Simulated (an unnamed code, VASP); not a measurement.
**Cross-check of CoSi2 between VASP and the unnamed code**

Wanted: the spread between two codes on one cell, functional and k mesh. The structure shown is the end of the unnamed-code relaxation below.

Program: the unnamed code. Level of theory: plane waves, with VASP 6.6.1 beside it; PBEsol. Results are calculated unless marked as measured.

## 1. The starting structure

The structure is tetragonal, space group I4/mmm (No. 139). Conventional cell: a = 3.606 Å, b = 3.606 Å, c = 5.609 Å, α = 90.00°, β = 90.00°, γ = 90.00°. Nearest to Si lie 4 Co at 2.28 Å and 4 Si at 2.55 Å. Nearest to Co lie 8 Si at 2.28 Å. Farther neighbours are not listed.

## 2. The unnamed code: relaxation, PBEsol

The unnamed code runs on its PAW soft_1 files.

This run makes the geometry at which the two programs are then compared.

Input file input.yaml:

```yaml
crystal:
  lattice:
    - [0.0, 2.550024023, 2.7648387292]
    - [2.550024023, 0.0, 2.7648387292]
    - [2.550024023, 2.550024023, 0.0]
  atoms:
    - { symbol: Si, position: [0.25, 0.25, 0.25] }
    - { symbol: Si, position: [0.75, 0.75, 0.75] }
    - { symbol: Co, position: [0.0, 0.0, 0.0] }
  conventional_axes: [[-1, 1, 1], [1, -1, 1], [1, 1, -1]]
kpoints:
  mp_grid: { grid: [16, 16, 16] }
hamiltonian:
  xc: pbesol
  pseudopotentials: { kind: paw, paw: { folder: soft_1 }, xc_functional: pbe }
scf:
  occupations: { method: methfessel_paxton, width: 0.2 }
output:
  forces: true
  stress: true
  eigenvalues: true
relax:
  adjacent_minimum: "off"
  f_tol: 0.001
  max_steps: 60
  cell: { stress_tol: 0.01, fix: [a, b, gamma] }
```

Launch:

```
dft run input.yaml --threads 4 --pin off --max-ram 10240MiB --backend cpu --events-out ev --progress --plain --runs-dir out
```

Numbers of over 12 decimals in the logs are rounded to 6 here.

The program printed:

```text
Engine: dft, x86_64-unknown-linux-gnu
Pseudopotentials: kind: paw
Pseudopotential: Si, paw, valence charge 4, recommended cutoff 420 eV (normal), soft_1/Si.paw
Pseudopotential: Co, paw, valence charge 17, recommended cutoff 420 eV (normal), soft_1/Co.paw
Functional definition: PBEsol
  exchange = pbesol_x
  correlation = pbesol_c
Crystal: 3 atoms, lattice volume = 35.957 Å³
Basis set: ecut = 420 eV, 717 PW (Γ), exchange–correlation on 54×54×50 points (8 copies of the dense FFT grid, shifted against one another)
Bands: 17, of which v1, the nominal top of the filled ones, is band 13 counted from 1 (12 counted from 0)
Symmetry: 16 space group operations
Space group: I4/mmm (ITA 139), of the structure as read, at distance tolerance 3.3e-5 Å
k-points: 349 of 4096
Non-local potential: Si, projectors of the file, l = 0: 2, l = 1: 2, l = 2: 1
Non-local potential: Co, projectors of the file, l = 0: 3, l = 1: 2, l = 2: 3, l = 3: 1
PAW form: soft (Blöchl's): semilocal exchange-correlation on the pseudo side does not see the compensation charge
PAW frozen core: Si, regenerated for the run's functional, and the local potential with it (the file was generated under x = pbe(κ = 0.804, μ = 0.219515), c = pbe(β = 0.066725))
PAW frozen core: Co, regenerated for the run's functional, and the local potential with it (the file was generated under x = pbe(κ = 0.804, μ = 0.219515), c = pbe(β = 0.066725))
PAW one-centre angular grid: Si, 110 points (default); XC on 64 Gauss nodes
PAW one-centre angular grid: Co, 590 points (default); XC on 64 Gauss nodes
Initial density: superposition of atomic densities (chi_scale 0.1, normalization cell, long waves kept (reshape's long-wave potential 0.00 eV rms))
Initial wavefunctions: pseudopotential atomic-orbital guess
Functional: x = pbesol(κ = 0.804, μ = 0.123457), c = pbesol(β = 0.046)
SCF iter   1: F=—  HF=-6338.781518 eV  |F-HF|=—  |Δ(HF+E_count)|=         —  Δρ=1.33e-1  dr2=7.17e0  ethr=3.10e-3  ⟨swp⟩=5.1  Hψ=30380  notcnv=0
preconditioner: auto → Kerker (q_TF=auto, 2.568 Å⁻¹)  [metal: Δε(μ)=0.019 eV  Ē_g=9.156 eV  σ=0.200 eV  W_gap=0.08  n_scr=14 (ndim 8)  ℏωp=25.5 eV  f_vac=0.000  D(μ)=0.87/eV (n_scr^D=8)]
SCF iter   2: F=—  HF=-6338.103108 eV  |F-HF|=—  |Δ(HF+E_count)|=   6.78e-1  S|Δr|=    0.00e0  Δρ=5.88e-2  dr2=1.90e0  ethr=3.10e-3  ⟨swp⟩=2.7  Hψ=12400  notcnv=0  defer=74
SCF iter   3: F=—  HF=-6337.657254 eV  |F-HF|=—  |Δ(HF+E_count)|=   4.46e-1  S|Δr|=    0.00e0  Δρ=2.07e-2  dr2=2.12e-1  ethr=3.10e-3  ⟨swp⟩=2.2  Hψ=10297  notcnv=0  defer=74
SCF iter   4: F=—  HF=-6337.631014 eV  |F-HF|=—  |Δ(HF+E_count)|=   2.62e-2  S|Δr|=    0.00e0  Δρ=9.58e-3  dr2=2.35e-2  ethr=8.48e-4  ⟨swp⟩=1.2  Hψ=8757  notcnv=0  defer=69
SCF iter   5: F=—  HF=-6337.630395 eV  |F-HF|=—  |Δ(HF+E_count)|=   6.20e-4  S|Δr|=    0.00e0  Δρ=3.26e-3  dr2=4.88e-3  ethr=9.41e-5  ⟨swp⟩=1.1  Hψ=6140  notcnv=0  defer=69
SCF iter   6: F=—  HF=-6337.629679 eV  |F-HF|=—  |Δ(HF+E_count)|=   7.16e-4  S|Δr|=    0.00e0  Δρ=9.12e-4  dr2=4.65e-4  ethr=1.95e-5  ⟨swp⟩=1.0  Hψ=5913  notcnv=0  defer=69
SCF iter   7: F=—  HF=-6337.629638 eV  |F-HF|=—  |Δ(HF+E_count)|=   4.03e-5  S|Δr|=    0.00e0  Δρ=1.37e-4  dr2=1.03e-5  ethr=1.86e-6  ⟨swp⟩=2.2  Hψ=8819  notcnv=0  defer=69
SCF iter   8: F=—  HF=-6337.629629 eV  |F-HF|=—  |Δ(HF+E_count)|=   9.23e-6  S|Δr|=    0.00e0  Δρ=1.91e-5  dr2=1.25e-7  ethr=4.12e-8  ⟨swp⟩=2.1  Hψ=7710  notcnv=0  defer=69
SCF iter   9: F=-6337.629629 eV  HF=-6337.629629 eV  |F-HF|=1.29e-9  |Δ(HF+E_count)|=   1.81e-8  S|Δr|=    0.00e0  Δρ=4.74e-6  dr2=6.31e-9  ethr=4.00e-10  ⟨swp⟩=6.2  Hψ=28247  notcnv=0
SCF 1 converged in 9 iterations: F = -6337.629629 eV  dr2 = 6.31e-9
  greatest PAW one-centre occupation: 1.001 electrons in one spin orbital (limit 2), on the Co atom at site 2 (counted from 0), in its partial waves of l = 1
relax step   1: F+E_penalty+E_count = -6337.62962901 eV  Δ(F+E_penalty+E_count) = +0.000e0 eV  max|allowed force component| = 6.939e-18 eV/Å  Δτ_max = 0.0000 Å  P = +9.304 GPa  Ω = 35.957 Å³  fix = [a, b, gamma]  reactions: a +12.067, b +12.067 GPa  (9 SCF iters, dr2 threshold 1.00e-7 eV, accepted)
[...]
relax step   2: F+E_penalty+E_count = -6337.63378133 eV  Δ(F+E_penalty+E_count) = -4.152e-3 eV  max|allowed force component| = 1.503e-17 eV/Å  Δτ_max = 0.0000 Å  P = +7.866 GPa  Ω = 36.192 Å³  energy of the carried Pulay correction = -7.991e-5 eV  fix = [a, b, gamma]  reactions: a +10.793, b +10.793 GPa  (5 SCF iters, dr2 threshold 3.00e-7 eV, accepted)
[...]
relax step   3: F+E_penalty+E_count = -6337.63542553 eV  Δ(F+E_penalty+E_count) = -1.644e-3 eV  max|allowed force component| = 3.701e-17 eV/Å  Δτ_max = 0.0000 Å  P = +6.291 GPa  Ω = 36.460 Å³  energy of the carried Pulay correction = -1.702e-4 eV  fix = [a, b, gamma]  reactions: a +9.395, b +9.395 GPa  (5 SCF iters, dr2 threshold 3.00e-7 eV, accepted)
[...]
relax step   4: F+E_penalty+E_count = -6337.63542476 eV  Δ(F+E_penalty+E_count) = +7.743e-7 eV  max|allowed force component| = 2.313e-18 eV/Å  Δτ_max = 0.0000 Å  P = +6.225 GPa  Ω = 36.471 Å³  energy of the carried Pulay correction = -1.741e-4 eV  fix = [a, b, gamma]  reactions: a +9.336, b +9.336 GPa  (3 SCF iters, dr2 threshold 1.67e-8 eV, accepted)
[...]
relax step   5: F+E_penalty+E_count = -6337.63559736 eV  Δ(F+E_penalty+E_count) = -1.726e-4 eV  max|allowed force component| = 2.313e-18 eV/Å  Δτ_max = 0.0000 Å  P = +6.224 GPa  Ω = 36.471 Å³  fix = [a, b, gamma]  reactions: a +9.335, b +9.335 GPa  stress off target by 3.25e-3 GPa on what of the cell is left free  SCF on the basis re-selected at this cell (its energy is not comparable with the rows above)  (7 SCF iters)
basis re-selected at this cell: Δ(F+E_penalty+E_count) = -1.726e-4 eV, ΔP = -0.001 GPa vs the last step (what re-selecting the basis moved, of the pressure what is left beyond the Pulay correction that the steps carried, after the strain that the cell walked since its last selection, with what the two solves' SCF thresholds leave and, on support functions, any second-order correction that the steps lacked; it is no m [...]
SCF converged after 7 iterations
Stability not checked: this state was not tested for a lower state beside it, because cold or Methfessel-Paxton smearing, or corrected tetrahedra, fill the levels in a way that the test cannot read (fill_not_monotonic; see scf.lower_state_search)
Free energy (F): -6337.635597 eV
Harris-Foulkes:  -6337.635597 eV  (|F-HF|=2.73e-12)
Internal energy: -6337.635695 eV  (E = F + TS)
E sigma→0 (E₀):  -6337.635622 eV
Entropy (-TS):   0.000097 eV (0.032 meV/atom)
Fermi energy:    13.627939 eV
--- Per-component energies (eV) ---
  E_band       = -267.947134
  E_kinetic    = 387.930329
  E_local      = -3847.421637  (includes V_loc(G=0)·N_el)
  E_nonlocal   = 482.014714
  E_hartree    = 1747.114491
  E_xc         = -209.690013
  E_vxc        = -222.307509  (∫ρ·V_xc dr)
  E_paw        = -2536.983874  (= ΣΔE_a)
  E_vpaw       = -562.392078  (= ΣTr[D̂ρ^β])
  E_aug_tail   = 0.000033  (compensation charges beyond the density's cutoff)
  E_ewald      = -2360.851278
  E_core_change = 0.251541  (= ΣΔE_core)
  E_smearing   = 0.000097  (= −TS)
  E_closure    = 0.000000  (closes the sum)
  Σ components = -6337.635597   (vs F -6337.635597, Δ=0.00e0)
--- Forces (eV/Å), atoms counted from 1 ---
  atom   1  Si     0.00000000     0.00000000     0.00000000
  atom   2  Si     0.00000000     0.00000000     0.00000000
  atom   3  Co    -0.00000000     0.00000000     0.00000000
  max |Σ_I F_I| component: 6.94e-18 eV/Å
--- Stress (GPa, compression-positive) ---
        9.334581       0.000000       0.000000
        0.000000       9.334581       0.000000
        0.000000       0.000000       0.003253
  P = ⅓ Tr σ = 6.2241 GPa (62.241 kbar)
--- Band table (eV; the first three rows and the last of 349) ---
  k-point 0: bands = [... 9 lower, 11.7856, 14.9896, 16.2070, 16.8331, 16.8331, 17.4193, 17.4193, 17.4953]
  k-point 1: bands = [... 9 lower, 11.7645, 14.9657, 15.6532, 16.5132, 16.6551, 17.2821, 17.7867, 17.7901]
  k-point 2: bands = [... 9 lower, 11.7092, 14.2958, 15.5774, 15.9857, 16.0406, 17.1627, 18.3450, 18.5780]
  k-point 348: bands = [... 9 lower, 11.2700, 11.4249, 11.4249, 12.2676, 15.9332, 16.8020, 22.1649, 23.7156]
--- Relaxed structure (4 steps of the walk, 4 accepted, 1 SCFs on fresh bases) ---
  F+E_penalty+E_count = -6337.63559736 eV   max|allowed force component| = 2.313e-18 eV/Å   (the final SCF, on the basis selected at the relaxed cell)
  cell:  # Å, volume = 36.4710 Å³
    - [0.0, 2.550024023, 2.804328]
    - [2.550024023, 0.0, 2.804328]
    - [2.550024023, 2.550024023, 0.0]
  atoms:
    - { symbol: Si, position: [0.250000, 0.250000, 0.25] }
    - { symbol: Si, position: [0.750000, 0.750000, 0.750000] }
    - { symbol: Co, position: [0, 0, 0] }
```

Run time: 55 s. Hardware: 4 threads of Intel Xeon at 2.50GHz (Skylake/Cascade Lake), shared host; peak memory 0.54 GiB.

## 3. VASP: single point, PBEsol, pair 1

The same cell, functional, mesh and smearing now go to VASP, with its own data sets.

Lines of VASP's logs that name or quote its potential files are left out.

Input file INCAR:

```
SYSTEM = CoSi2
PREC = Accurate
ENCUT = 600
EDIFF = 1E-06
NELM = 120
ISMEAR = 1
SIGMA = 0.2
LREAL = .FALSE.
ALGO = Normal
GGA = PS
NBANDS = 14
LASPH = .TRUE.
LORBIT = 11
LWAVE = .FALSE.
LCHARG = .FALSE.
ISIF = 2
GGA_COMPAT = .FALSE.
KPAR = 2
```

Input file POSCAR:

```
CoSi2
1.0
    0.0000000000      2.5500240230      2.8043281626
    2.5500240230      0.0000000000      2.8043281626
    2.5500240230      2.5500240230      0.0000000000
Si Co
2 1
Direct
    0.2500000000      0.2500000000      0.2500000000
    0.7500000000      0.7500000000      0.7500000000
    0.0000000000      0.0000000000      0.0000000000
```

Input file KPOINTS:

```
Automatic mesh
0
Gamma
16 16 16
0 0 0
```

PAW data sets: Si and Co (PBE family, release 64).

Launch:

```
mpirun -np 2 vasp_std
```

The program printed:

```text
[banner, memory and clock lines left out]
running    2 mpi-ranks, on    1 nodes
 distrk:  each k-point on    1 cores,    2 groups
 distr:  one band on    1 cores,    1 groups

 POSCAR found type information on POSCAR SiCo
 POSCAR found :  2 types and       3 ions
|                                                                             |
|               ----> ADVICE to this user running VASP <----                  |
|                                                                             |
|     You enforced a specific xc type in the INCAR file but a different       |
|     [... a line on the potential file left out ...]
|     I HOPE YOU KNOW WHAT YOU ARE DOING!                                     |
|                                                                             |

 LDA part: xc-table for (Slater+PW92), standard interpolation
 POSCAR, INCAR and KPOINTS ok, starting setup
 FFT: planning ... GRIDC
 FFT: planning ... GRID_SOFT
 FFT: planning ... GRID
 WAVECAR not read
 entering main loop
       N       E                     dE             d eps       ncg     rms          rms(c)
DAV:   1     0.704394689897E+02    0.70439E+02   -0.76882E+03  9788   0.132E+03
DAV:   2    -0.183640846003E+02   -0.88804E+02   -0.81043E+02 10156   0.244E+02
DAV:   3    -0.224766808917E+02   -0.41126E+01   -0.39962E+01 12904   0.586E+01
DAV:   4    -0.225592089384E+02   -0.82528E-01   -0.82426E-01 11598   0.771E+00
DAV:   5    -0.225616221543E+02   -0.24132E-02   -0.24129E-02 13188   0.141E+00    0.159E+01
DAV:   6    -0.260867549757E+02   -0.35251E+01   -0.31724E+01 11206   0.124E+02    0.176E+01
DAV:   7    -0.209303680180E+02    0.51564E+01   -0.14115E+01 12362   0.972E+01    0.376E+00
DAV:   8    -0.209340882717E+02   -0.37203E-02   -0.96455E-01 11836   0.714E+00    0.196E+00
DAV:   9    -0.208951679216E+02    0.38920E-01   -0.95556E-02 12352   0.634E+00    0.463E-01
DAV:  10    -0.208946926909E+02    0.47523E-03   -0.68842E-03 14644   0.119E+00    0.105E-01
DAV:  11    -0.208945597636E+02    0.13293E-03   -0.56498E-04 14466   0.458E-01    0.432E-02
DAV:  12    -0.208945671939E+02   -0.74303E-05   -0.29836E-05 11602   0.458E-02    0.209E-02
DAV:  13    -0.208945661284E+02    0.10655E-05   -0.22921E-06 11434   0.222E-02    0.627E-03
DAV:  14    -0.208945661430E+02   -0.14629E-07   -0.81236E-07  6860   0.104E-02
   1 F= -.20894566E+02 E0= -.20894593E+02  d E =0.801882E-04
```

Parts of OUTCAR (step 3):

```text
ion  position               nearest neighbor table
   1  0.250  0.250  0.250-   3 2.28   3 2.28   3 2.28   3 2.28   2 2.55   2 2.55   2 2.55   2 2.55
                             2 2.80   2 2.80
   2  0.750  0.750  0.750-   3 2.28   3 2.28   3 2.28   3 2.28   1 2.55   1 2.55   1 2.55   1 2.55
                             1 2.80   1 2.80
   3  0.000  0.000  0.000-   2 2.28   2 2.28   2 2.28   1 2.28   2 2.28   1 2.28   1 2.28   1 2.28

  LATTYP: Found a body centered tetragonal cell.
 ALAT       =     3.6062785577
 C/A-ratio  =     1.5552476703

 Subroutine GETGRP returns: Found 16 space group operations
 (whereof 16 operations were pure point group operations)

The static configuration has the point symmetry D_4h.

 Found    349 irreducible k-points:

   k-points           NKPTS =    349   k-points in BZ     NKDIM =    349   number of bands    NBANDS=     14

   dimension x,y,z NGX =    30 NGY =   30 NGZ =   30
   dimension x,y,z NGXF=    60 NGYF=   60 NGZF=   60

   ENCUT  =  600.0 eV  44.10 Ry    6.64 a.u.   7.57  7.57  7.20*2*pi/ulx,y,z

   NELECT =      17.0000    total number of electrons

 k-points in reciprocal lattice and weights: Automatic mesh
   0.00000000  0.00000000  0.00000000       0.000
   0.06250000  0.00000000  0.00000000       0.002
   0.12500000  0.00000000  0.00000000       0.002
   0.18750000  0.00000000  0.00000000       0.002
   0.25000000  0.00000000  0.00000000       0.002
   0.31250000  0.00000000  0.00000000       0.002
   0.37500000  0.00000000  0.00000000       0.002
   0.43750000  0.00000000  0.00000000       0.002
   0.50000000  0.00000000  0.00000000       0.001
[...]
-0.31250000  0.18750000  0.50000000       0.001
  -0.25000000  0.25000000  0.50000000       0.000

 average (electrostatic) potential at core
       1 -78.4193       2 -78.4193       3 -77.4535

 E-fermi :  10.7116

 k-point     1 :       0.0000    0.0000    0.0000
  band No.  band energies     occupation
    ...
      2       6.2800      2.00000
      3       6.2800      2.00000
      4       6.7116      2.00000
      5       8.3846      2.00000
      6       8.8702      2.00000
      7      12.0906     -0.00000
      8      13.3012     -0.00000
      9      13.9023     -0.00000
     10      13.9023     -0.00000
     11      14.5114     -0.00000
    ...

 k-point     2 :       0.0625    0.0000    0.0000
  band No.  band energies     occupation
    ...
      2       6.1692      2.00000
      3       6.3071      2.00000
      4       6.6974      2.00000
      5       8.3659      2.00000
      6       8.8493      2.00000
      7      12.0599     -0.00000
      8      12.7438     -0.00000
      9      13.5885     -0.00000
     10      13.7432     -0.00000
     11      14.3662     -0.00000
    ...

 k-point     3 :       0.1250    0.0000    0.0000
  band No.  band energies     occupation
    ...
      2       5.8069      2.00000
      3       6.3857      2.00000
      4       6.7047      2.00000
      5       8.3215      2.00000
      6       8.7944      2.00000
      7      11.3781     -0.00003
      8      12.6746     -0.00000
      9      13.0753     -0.00000
     10      13.1190     -0.00000
     11      14.2458     -0.00000
    ...

  Total        2.1219719      2.1219719     -0.0060136      0.0000000      0.0000000     -0.0000000
  in kB       93.2186580     93.2186580     -0.2641776      0.0000000      0.0000000     -0.0000000
  external PRESSURE =      62.0577128 kB  Pullay stress =       0.0000000 kB

  energy-cutoff  :      600.00
  volume of cell :       36.47
      direct lattice vectors                 reciprocal lattice vectors
     0.000000000  2.550024023  2.804328163    -0.196076584  0.196076584  0.178295824
     2.550024023  0.000000000  2.804328163     0.196076584 -0.196076584  0.178295824
     2.550024023  2.550024023  0.000000000     0.196076584  0.196076584 -0.178295824

 POSITION                                       TOTAL-FORCE (eV/Angst)
 -----------------------------------------------------------------------------------
      1.27501      1.27501      1.40216         0.000000      0.000000      0.000000
      3.82504      3.82504      4.20649        -0.000000     -0.000000      0.000000
      0.00000      0.00000      0.00000         0.000000     -0.000000      0.000000
 -----------------------------------------------------------------------------------
    total drift:                                0.000000     -0.000000     -0.000000

  FREE ENERGIE OF THE ION-ELECTRON SYSTEM (eV)
  ---------------------------------------------------
  free  energy   TOTEN  =       -20.8945661430 eV

  energy  without entropy=      -20.8946463312  energy(sigma->0) =      -20.89459287

 total charge
# of ion       s       p       d       tot
------------------------------------------
    1        0.719   0.912   0.000   1.631
    2        0.719   0.912   0.000   1.631
    3        0.564   0.775   7.651   8.990
--------------------------------------------------
tot          2.001   2.600   7.651  12.252

[... 3 further parts left out ...]
```

This run has no spin polarisation, so a moment on Co, if there is one, isn't seen. Its electron count is odd, so without a moment it is a metal by construction.

## 4. Side by side

Known differences besides the potentials themselves: the data sets hold 25 valence electrons in the unnamed code (on its PAW soft_1 files) and 17 in VASP; the cutoff is 420 eV in the unnamed code and 600 eV in VASP; the unnamed code makes its cores anew for this functional, VASP keeps those of its PBE data sets; the unnamed code's pressure holds a Pulay correction, VASP's none. Total energies have different zeros and are not compared.

The two programs side by side:

```tsv
quantity	unnamed code	VASP	difference
pressure (GPa)	6.22	6.21	+0.02
```

## 5. The unnamed code: relaxation, PBEsol

This run makes the geometry at which the two programs are then compared. The cell compared in this pair holds 36.71 Å³, against 36.47 Å³ for the pair before.

The structure compared here is the end of the unnamed-code relaxation.

input.yaml, as its differences from that of step 2:

```diff
@@ -2,5 +2,5 @@
   lattice:
-    - [0.0, 2.550024023, 2.7648387292]
-    - [2.550024023, 0.0, 2.7648387292]
-    - [2.550024023, 2.550024023, 0.0]
+    - [0.0, 2.5765867732, 2.7265930465]
+    - [2.5765867732, 0.0, 2.7265930465]
+    - [2.5765867732, 2.5765867732, 0.0]
   atoms:
```

Launch:

```
dft run input.yaml --threads 4 --pin off --max-ram 10240MiB --backend cpu --events-out ev --progress --plain --runs-dir out
```

The program printed:

```text
[...]
Crystal: 3 atoms, lattice volume = 36.203 Å³
Basis set: ecut = 420 eV, 709 PW (Γ), exchange–correlation on 54×54×50 points (8 copies of the dense FFT grid, shifted against one another)
Bands: 17, of which v1, the nominal top of the filled ones, is band 13 counted from 1 (12 counted from 0)
Symmetry: 16 space group operations
[...]
k-points: 349 of 4096
[...]
--- Relaxed structure (4 steps of the walk, 4 accepted, 1 SCFs on fresh bases) ---
[...]
cell:  # Å, volume = 36.7104 Å³
    - [0, 2.5765867732, 2.764839]
    - [2.5765867732, 0, 2.764839]
    - [2.5765867732, 2.5765867732, 0]
  atoms:
    - { symbol: Si, position: [0.25, 0.25, 0.250000] }
    - { symbol: Si, position: [0.750000, 0.750000, 0.750000] }
    - { symbol: Co, position: [0, 0, 0] }
[key lines of the parts left out:]
SCF converged after 7 iterations
Free energy (F): -6337.673858 eV
Fermi energy:    13.507514 eV
P = ⅓ Tr σ = 4.5689 GPa (45.689 kbar)
```

Run time: 50 s. Hardware: 4 threads of Intel Xeon at 2.50GHz (Skylake/Cascade Lake), shared host; peak memory 0.54 GiB.

(Part 1 of 2 ends here.)

[Lines on the potential files, build, host, timing and source positions are cut from VASP's logs without a mark.]

[Logs are printed without paths, hosts, clocks, repeated set-up lines and the standing remarks that a program may print on its own settings, such as how far it seeks lower states.]

[Hosts, paths, dates, database ids (printed as entryN), source tags and the programs' standing remarks are cut or masked in the printed files.]

[VASP runs that did not converge can be left out without a line of their own.]
